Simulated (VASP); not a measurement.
# NdOF (R-3m) in VASP: a series of runs

Runs on NdOF. Level: PBEsol+U. Tasks: single point.

All numbers are computed with VASP 6.6.1; they aren't measurements. Logs are shortened: lines on timing, memory, paths and dates and some standing lists are left out, and cuts for length are marked.

### 1 The cell of the first run

Symmetry: R-3m, No. 166, trigonal system. Conventional cell: a = 3.950 Å, b = 3.950 Å, c = 19.628 Å, α = 90.00°, β = 90.00°, γ = 120.00°. Nd (site symmetry 3m) has 4 O at 2.36 to 2.37 Å and 4 F at 2.51 to 2.52 Å within 3.1 Å. Within 3.1 Å of O (site symmetry 3m) lie 4 Nd at 2.36 to 2.37 Å and 3 F at 2.83 Å and 3 O at 2.88 Å. Within 3.3 Å of F (site symmetry 3m) lie 4 Nd at 2.51 to 2.52 Å and 3 F at 2.70 Å and 3 O at 2.83 Å.

### 2 Single point, PBEsol+U, collinear spin, ferromagnetic start

Input file INCAR:

```
  ALGO = Normal
  EDIFF = 1E-7
  ENCUT = 520
  GGA = PS
  ISIF = 2
  ISMEAR = 0
  ISPIN = 2
  LASPH = T
  LCHARG = F
  LDAU = T
  LDAUJ = 0 0 0
  LDAUL = 3 -1 -1
  LDAUPRINT = 1
  LDAUTYPE = 2
  LDAUU = 5 0 0
  LMAXMIX = 6
  LORBIT = 11
  LREAL = F
  LWAVE = F
  MAGMOM = 3 3 0 0 0 0
  NBANDS = 40
  NELM = 150
  PREC = Accurate
  SIGMA = 0.05
```

Input file KPOINTS:

```
k-points
0
Gamma
  6 6 6
```

Input file POSCAR:

```
NdOF
1.0
    1.9750784200      1.1403120600      6.5427711500
   -1.9750784200      1.1403120600      6.5427711500
    0.0000000000     -2.2806241100      6.5427711500
Nd O F
2 2 2
Direct
    0.2424000000      0.2424000000      0.2424000000
    0.7576000000      0.7576000000      0.7576000000
    0.1218000000      0.1218000000      0.1218000000
    0.8782000000      0.8782000000      0.8782000000
    0.3701000000      0.3701000000      0.3701000000
    0.6299000000      0.6299000000      0.6299000000
```

Potentials or basis: VASP PAW PBE potentials, release 64 (Nd, O, F).

The run is started by

```
$ cat potpaw_PBE.64/Nd/POTCAR potpaw_PBE.64/O/POTCAR potpaw_PBE.64/F/POTCAR > POTCAR
$ mpirun -np 1 vasp_std > vasp.out
```

OUTCAR:

```text
EDIFF = 1E-7
   ENCUT = 520
   GGA = PS
   ISIF = 2
   ISMEAR = 0
   ISPIN = 2
   LASPH = T
   LORBIT = 11
   LREAL = F
   NELM = 150
   PREC = Accurate

 ion  position               nearest neighbor table
   1  0.242  0.242  0.242-   4 2.36   4 2.36   4 2.36   3 2.37   5 2.51   6 2.52   6 2.52   6 2.52

   2  0.758  0.758  0.758-   3 2.36   3 2.36   3 2.36   4 2.37   6 2.51   5 2.52   5 2.52   5 2.52

   3  0.122  0.122  0.122-   2 2.36   2 2.36   2 2.36   1 2.37
   4  0.878  0.878  0.878-   1 2.36   1 2.36   1 2.36   2 2.37
   5  0.370  0.370  0.370-   1 2.51   2 2.52   2 2.52   2 2.52
   6  0.630  0.630  0.630-   2 2.51   1 2.52   1 2.52   1 2.52

  LATTYP: Found a trigonal (rhomboedric) cell.
 ALAT       =     6.9288599842
 COS(alpha) =     0.8374918627

  Lattice vectors:

 A1 = (   1.9750784200,   1.1403120600,   6.5427711500)
 A2 = (  -1.9750784200,   1.1403120600,   6.5427711500)
 A3 = (   0.0000000000,  -2.2806241100,   6.5427711500)

Analysis of symmetry for initial positions (statically):
=====================================================================
 Subroutine PRICEL returns:
 Original cell was already a primitive cell.

 Routine SETGRP: Setting up the symmetry group for a
 trigonal (rhombohedral) supercell.

 Subroutine GETGRP returns: Found 12 space group operations
 (whereof 12 operations were pure point group operations)
 out of a pool of 12 trial point group operations.

The static configuration has the point symmetry D_3d.

Analysis of symmetry for dynamics (positions and initial velocities):
=====================================================================
 Subroutine PRICEL returns:
 Original cell was already a primitive cell.

 Routine SETGRP: Setting up the symmetry group for a
 trigonal (rhombohedral) supercell.

 Subroutine GETGRP returns: Found 12 space group operations
 (whereof 12 operations were pure point group operations)
 out of a pool of 12 trial point group operations.

The dynamic configuration has the point symmetry D_3d.

Analysis of structural, dynamic, and magnetic symmetry:
=====================================================================
 Subroutine PRICEL returns:
 Original cell was already a primitive cell.

 Routine SETGRP: Setting up the symmetry group for a
 trigonal (rhombohedral) supercell.

 Subroutine GETGRP returns: Found 12 space group operations
 (whereof 12 operations were pure point group operations)
 out of a pool of 12 trial point group operations.

The overall configuration has the point symmetry D_3d.

 Subroutine INISYM returns: Found 12 space group operations
 (whereof 12 operations are pure point group operations),
 and found     1 'primitive' translations

[... 192 lines left out ...]
  0.0190 -0.0000 -0.0000  0.0080 -0.0000  0.0000  0.0000
 -0.0000  0.1768 -0.0000  0.0000 -0.3659 -0.0000 -0.0000
 -0.0000 -0.0000  0.8154 -0.0000 -0.0000 -0.3659 -0.0000
  0.0080  0.0000 -0.0000  0.0222  0.0000  0.0000 -0.0000
 -0.0000 -0.3659 -0.0000  0.0000  0.8154  0.0000 -0.0000
  0.0000 -0.0000 -0.3659  0.0000  0.0000  0.1768  0.0000
  0.0000 -0.0000 -0.0000 -0.0000 -0.0000  0.0000  0.9820

spin component  2

  0.0144 -0.0000  0.0000  0.0066 -0.0000  0.0000 -0.0000
 -0.0000  0.0069  0.0000  0.0000  0.0011  0.0000 -0.0000
  0.0000  0.0000  0.0062  0.0000  0.0000  0.0011  0.0000
  0.0066  0.0000  0.0000  0.0166  0.0000 -0.0000 -0.0000
 -0.0000  0.0011  0.0000  0.0000  0.0062  0.0000 -0.0000
  0.0000  0.0000  0.0011 -0.0000  0.0000  0.0069  0.0000
 -0.0000 -0.0000  0.0000 -0.0000 -0.0000  0.0000  0.0056

 occupancies and eigenvectors

  o =  0.0053  v =  0.0000  0.0000  0.0000  0.0000  0.0000  0.0000  0.0000  0.0000  0.0000  0.8010 -0.0000 -0.0000 -0.5986 -0.0000      0.0000  0.0000  0.0000  0.0000  0.0000  0.0000  0.0000  0.0000  0.0000  0.0000  0.0000  0.0000  0.0000  0.0000
  o =  0.0053  v =  0.0000  0.0000  0.0000  0.0000  0.0000  0.0000  0.0000 -0.0000  0.5986 -0.0000  0.0000 -0.8010  0.0000 -0.0000      0.0000  0.0000  0.0000  0.0000  0.0000  0.0000  0.0000  0.0000  0.0000  0.0000  0.0000  0.0000  0.0000  0.0000
  o =  0.0056  v =  0.0000  0.0000  0.0000  0.0000  0.0000  0.0000  0.0000  0.0000  0.0000 -0.0000 -0.0000  0.0000  0.0000  1.0000      0.0000  0.0000  0.0000  0.0000  0.0000  0.0000  0.0000  0.0000  0.0000  0.0000  0.0000  0.0000  0.0000  0.0000
  o =  0.0077  v =  0.0000  0.0000  0.0000  0.0000  0.0000  0.0000  0.0000 -0.0000  0.0000  0.5986  0.0000  0.0000  0.8010  0.0000      0.0000  0.0000  0.0000  0.0000  0.0000  0.0000  0.0000  0.0000  0.0000  0.0000  0.0000  0.0000  0.0000  0.0000
  o =  0.0077  v =  0.0000  0.0000  0.0000  0.0000  0.0000  0.0000  0.0000  0.0000  0.8010 -0.0000 -0.0000  0.5986 -0.0000 -0.0000      0.0000  0.0000  0.0000  0.0000  0.0000  0.0000  0.0000  0.0000  0.0000  0.0000  0.0000  0.0000  0.0000  0.0000
  o =  0.0088  v =  0.0000  0.0000  0.0000  0.0000  0.0000  0.0000  0.0000  0.7617 -0.0000  0.0000 -0.6479 -0.0000  0.0000 -0.0000      0.0000  0.0000  0.0000  0.0000  0.0000  0.0000  0.0000  0.0000  0.0000  0.0000  0.0000  0.0000  0.0000  0.0000
  o =  0.0105  v =  0.0000 -0.0000 -0.4138 -0.0000 -0.0000 -0.9104 -0.0000  0.0000  0.0000  0.0000  0.0000  0.0000  0.0000  0.0000      0.0000  0.0000  0.0000  0.0000  0.0000  0.0000  0.0000  0.0000  0.0000  0.0000  0.0000  0.0000  0.0000  0.0000
  o =  0.0105  v = -0.0000 -0.9104  0.0000  0.0000 -0.4138  0.0000 -0.0000  0.0000  0.0000  0.0000  0.0000  0.0000  0.0000  0.0000      0.0000  0.0000  0.0000  0.0000  0.0000  0.0000  0.0000  0.0000  0.0000  0.0000  0.0000  0.0000  0.0000  0.0000
  o =  0.0125  v =  0.7726 -0.0000  0.0000 -0.6349 -0.0000  0.0000 -0.0000  0.0000  0.0000  0.0000  0.0000  0.0000  0.0000  0.0000      0.0000  0.0000  0.0000  0.0000  0.0000  0.0000  0.0000  0.0000  0.0000  0.0000  0.0000  0.0000  0.0000  0.0000
  o =  0.0222  v =  0.0000  0.0000  0.0000  0.0000  0.0000  0.0000  0.0000 -0.6479 -0.0000 -0.0000 -0.7617 -0.0000  0.0000  0.0000      0.0000  0.0000  0.0000  0.0000  0.0000  0.0000  0.0000  0.0000  0.0000  0.0000  0.0000  0.0000  0.0000  0.0000
  o =  0.0288  v =  0.6349  0.0000  0.0000  0.7726  0.0000 -0.0000  0.0000  0.0000  0.0000  0.0000  0.0000  0.0000  0.0000  0.0000      0.0000  0.0000  0.0000  0.0000  0.0000  0.0000  0.0000  0.0000  0.0000  0.0000  0.0000  0.0000  0.0000  0.0000
  o =  0.9817  v =  0.0000  0.0000 -0.9104  0.0000 -0.0000  0.4138 -0.0000  0.0000  0.0000  0.0000  0.0000  0.0000  0.0000  0.0000      0.0000  0.0000  0.0000  0.0000  0.0000  0.0000  0.0000  0.0000  0.0000  0.0000  0.0000  0.0000  0.0000  0.0000
  o =  0.9817  v = -0.0000  0.4138  0.0000  0.0000 -0.9104 -0.0000 -0.0000  0.0000  0.0000  0.0000  0.0000  0.0000  0.0000  0.0000      0.0000  0.0000  0.0000  0.0000  0.0000  0.0000  0.0000  0.0000  0.0000  0.0000  0.0000  0.0000  0.0000  0.0000
  o =  0.9820  v =  0.0000  0.0000 -0.0000  0.0000 -0.0000  0.0000  1.0000  0.0000  0.0000  0.0000  0.0000  0.0000  0.0000  0.0000      0.0000  0.0000  0.0000  0.0000  0.0000  0.0000  0.0000  0.0000  0.0000  0.0000  0.0000  0.0000  0.0000  0.0000

 number of electron      53.9999993 magnetization       6.0000972

 Free energy of the ion-electron system (eV)
  ---------------------------------------------------
  ext. energy  EPLUGINS =         0.00000000
  ---------------------------------------------------
  free energy    TOTEN  =       -49.17019121 eV

  energy without entropy =      -49.17019121  energy(sigma->0) =      -49.17019121

 E-fermi :   2.9361     XC(G=0): -10.7902

 val. band max:        2.6824965210   @ k =  -0.3333   0.3333   0.0000
 cond. band min:       6.2621083145   @ k =  -0.3333   0.3333   0.0000
 fundamental gap:      3.5796117935
 Fermi energy:         2.9361056184

 spin component 1

 k-point     1 :       0.0000    0.0000    0.0000
  band No.  band energies     occupation
      1     -32.7579      1.00000
      2     -32.6636      1.00000
      3     -19.8213      1.00000
      4     -19.2261      1.00000
      5     -14.9838      1.00000
      6     -13.6900      1.00000
[... 2009 lines left out ...]
     38       9.0078      0.00000
     39       9.0351      0.00000

 [... further k-points ...]

 [bands above 39 left out]

------------------------ aborting loop because EDIFF is reached ----------------------------------------

  FORCE on cell =-STRESS in cart. coord.  units (eV):
  Direction    XX          YY          ZZ          XY          YZ          ZX
  --------------------------------------------------------------------------------------
  -------------------------------------------------------------------------------------
  Total       -1.0182373     -1.0182373     -1.0413457      0.0000000     -0.0000000      0.0000000
  in kB      -18.4517920    -18.4517920    -18.8705458      0.0000000     -0.0000000      0.0000000
  external PRESSURE =     -18.5913766 kB  Pullay stress =       0.0000000 kB

 VOLUME and BASIS-vectors are now :
 -----------------------------------------------------------------------------
  energy-cutoff  :      520.00
  volume of cell :       88.41
      direct lattice vectors                 reciprocal lattice vectors
     1.975078420  1.140312060  6.542771150     0.253154505  0.146158822  0.050946812
    -1.975078420  1.140312060  6.542771150    -0.253154505  0.146158822  0.050946812
     0.000000000 -2.280624110  6.542771150     0.000000000 -0.292317644  0.050946812

 POSITION                                       TOTAL-FORCE (eV/Angst)
 -----------------------------------------------------------------------------------
      0.00000      0.00000      4.75790         0.000000     -0.000000     -0.237171
      0.00000      0.00000     14.87041         0.000000      0.000000      0.237171
      0.00000      0.00000      2.39073         0.000000      0.000000      0.073880
      0.00000      0.00000     17.23758         0.000000     -0.000000     -0.073880
      0.00000      0.00000      7.26444         0.000000      0.000000      0.037206
      0.00000      0.00000     12.36387         0.000000     -0.000000     -0.037206
 -----------------------------------------------------------------------------------
    total drift:                               -0.000000     -0.000000      0.000000

  FREE ENERGIE OF THE ION-ELECTRON SYSTEM (eV)
  ---------------------------------------------------
  free  energy   TOTEN  =       -49.1701912135 eV

  energy  without entropy=      -49.1701912135  energy(sigma->0) =      -49.17019121

 total charge

# of ion       s       p       d       f       tot
--------------------------------------------------
    1        1.969   5.412   0.470   3.065  10.916
    2        1.969   5.412   0.470   3.065  10.916
    3        1.558   3.453   0.000   0.000   5.010
    4        1.558   3.453   0.000   0.000   5.010
    5        1.734   4.362   0.000   0.000   6.096
    6        1.734   4.362   0.000   0.000   6.096
--------------------------------------------------
tot         10.521  26.454   0.940   6.130  44.045

 magnetization (x)

# of ion       s       p       d       f       tot
--------------------------------------------------
    1       -0.011  -0.115   0.022   2.942   2.838
    2       -0.011  -0.115   0.022   2.942   2.838
    3       -0.002  -0.025   0.000   0.000  -0.027
    4       -0.002  -0.025   0.000   0.000  -0.027
    5       -0.000  -0.008   0.000   0.000  -0.009
    6       -0.000  -0.008   0.000   0.000  -0.009
--------------------------------------------------
tot         -0.028  -0.297   0.044   5.885   5.604
```

Run time: 40 min. Hardware: 1 thread of Intel Xeon Platinum 8559C (Emerald Rapids), shared host; peak memory 0.62 GiB.

Results:

* Free energy: -49.1702 eV
* Pressure: -1.9 GPa
* Largest force: 0.237 eV/Å
* Band gap on the k mesh: 3.58 eV
* Net moment: 6.00 μB per cell
* Site moments: Nd +2.84; O -0.03; F -0.01 μB
* Valence electrons inside the program's atomic spheres: Nd 10.92; O 5.01; F 6.10

Forces on the atoms (eV/Å):
```
Nd   0.000  0.000 -0.237
Nd   0.000  0.000  0.237
O    0.000  0.000  0.074
O    0.000  0.000 -0.074
F    0.000  0.000  0.037
F    0.000  0.000 -0.037
```

Eigenvalues of the final occupation matrices:
```csv
site,spin,trace,eigenvalues
site 1 f,1,3.01,0.01 0.01 0.01 0.03 0.98 0.98 0.98
site 1 f,2,0.06,0.01 0.01 0.01 0.01 0.01 0.01 0.02
site 2 f,1,3.01,0.01 0.01 0.01 0.03 0.98 0.98 0.98
site 2 f,2,0.06,0.01 0.01 0.01 0.01 0.01 0.01 0.02
```

Caveat: the magnetic or orbital state may not be the lowest; the PAW data sets were made with another functional, which shifts forces and pressure a little; spin-orbit coupling is left out, which moves the levels of the heavy elements. A k mesh can miss the band edges.

(Part 1 of 2 ends here.)
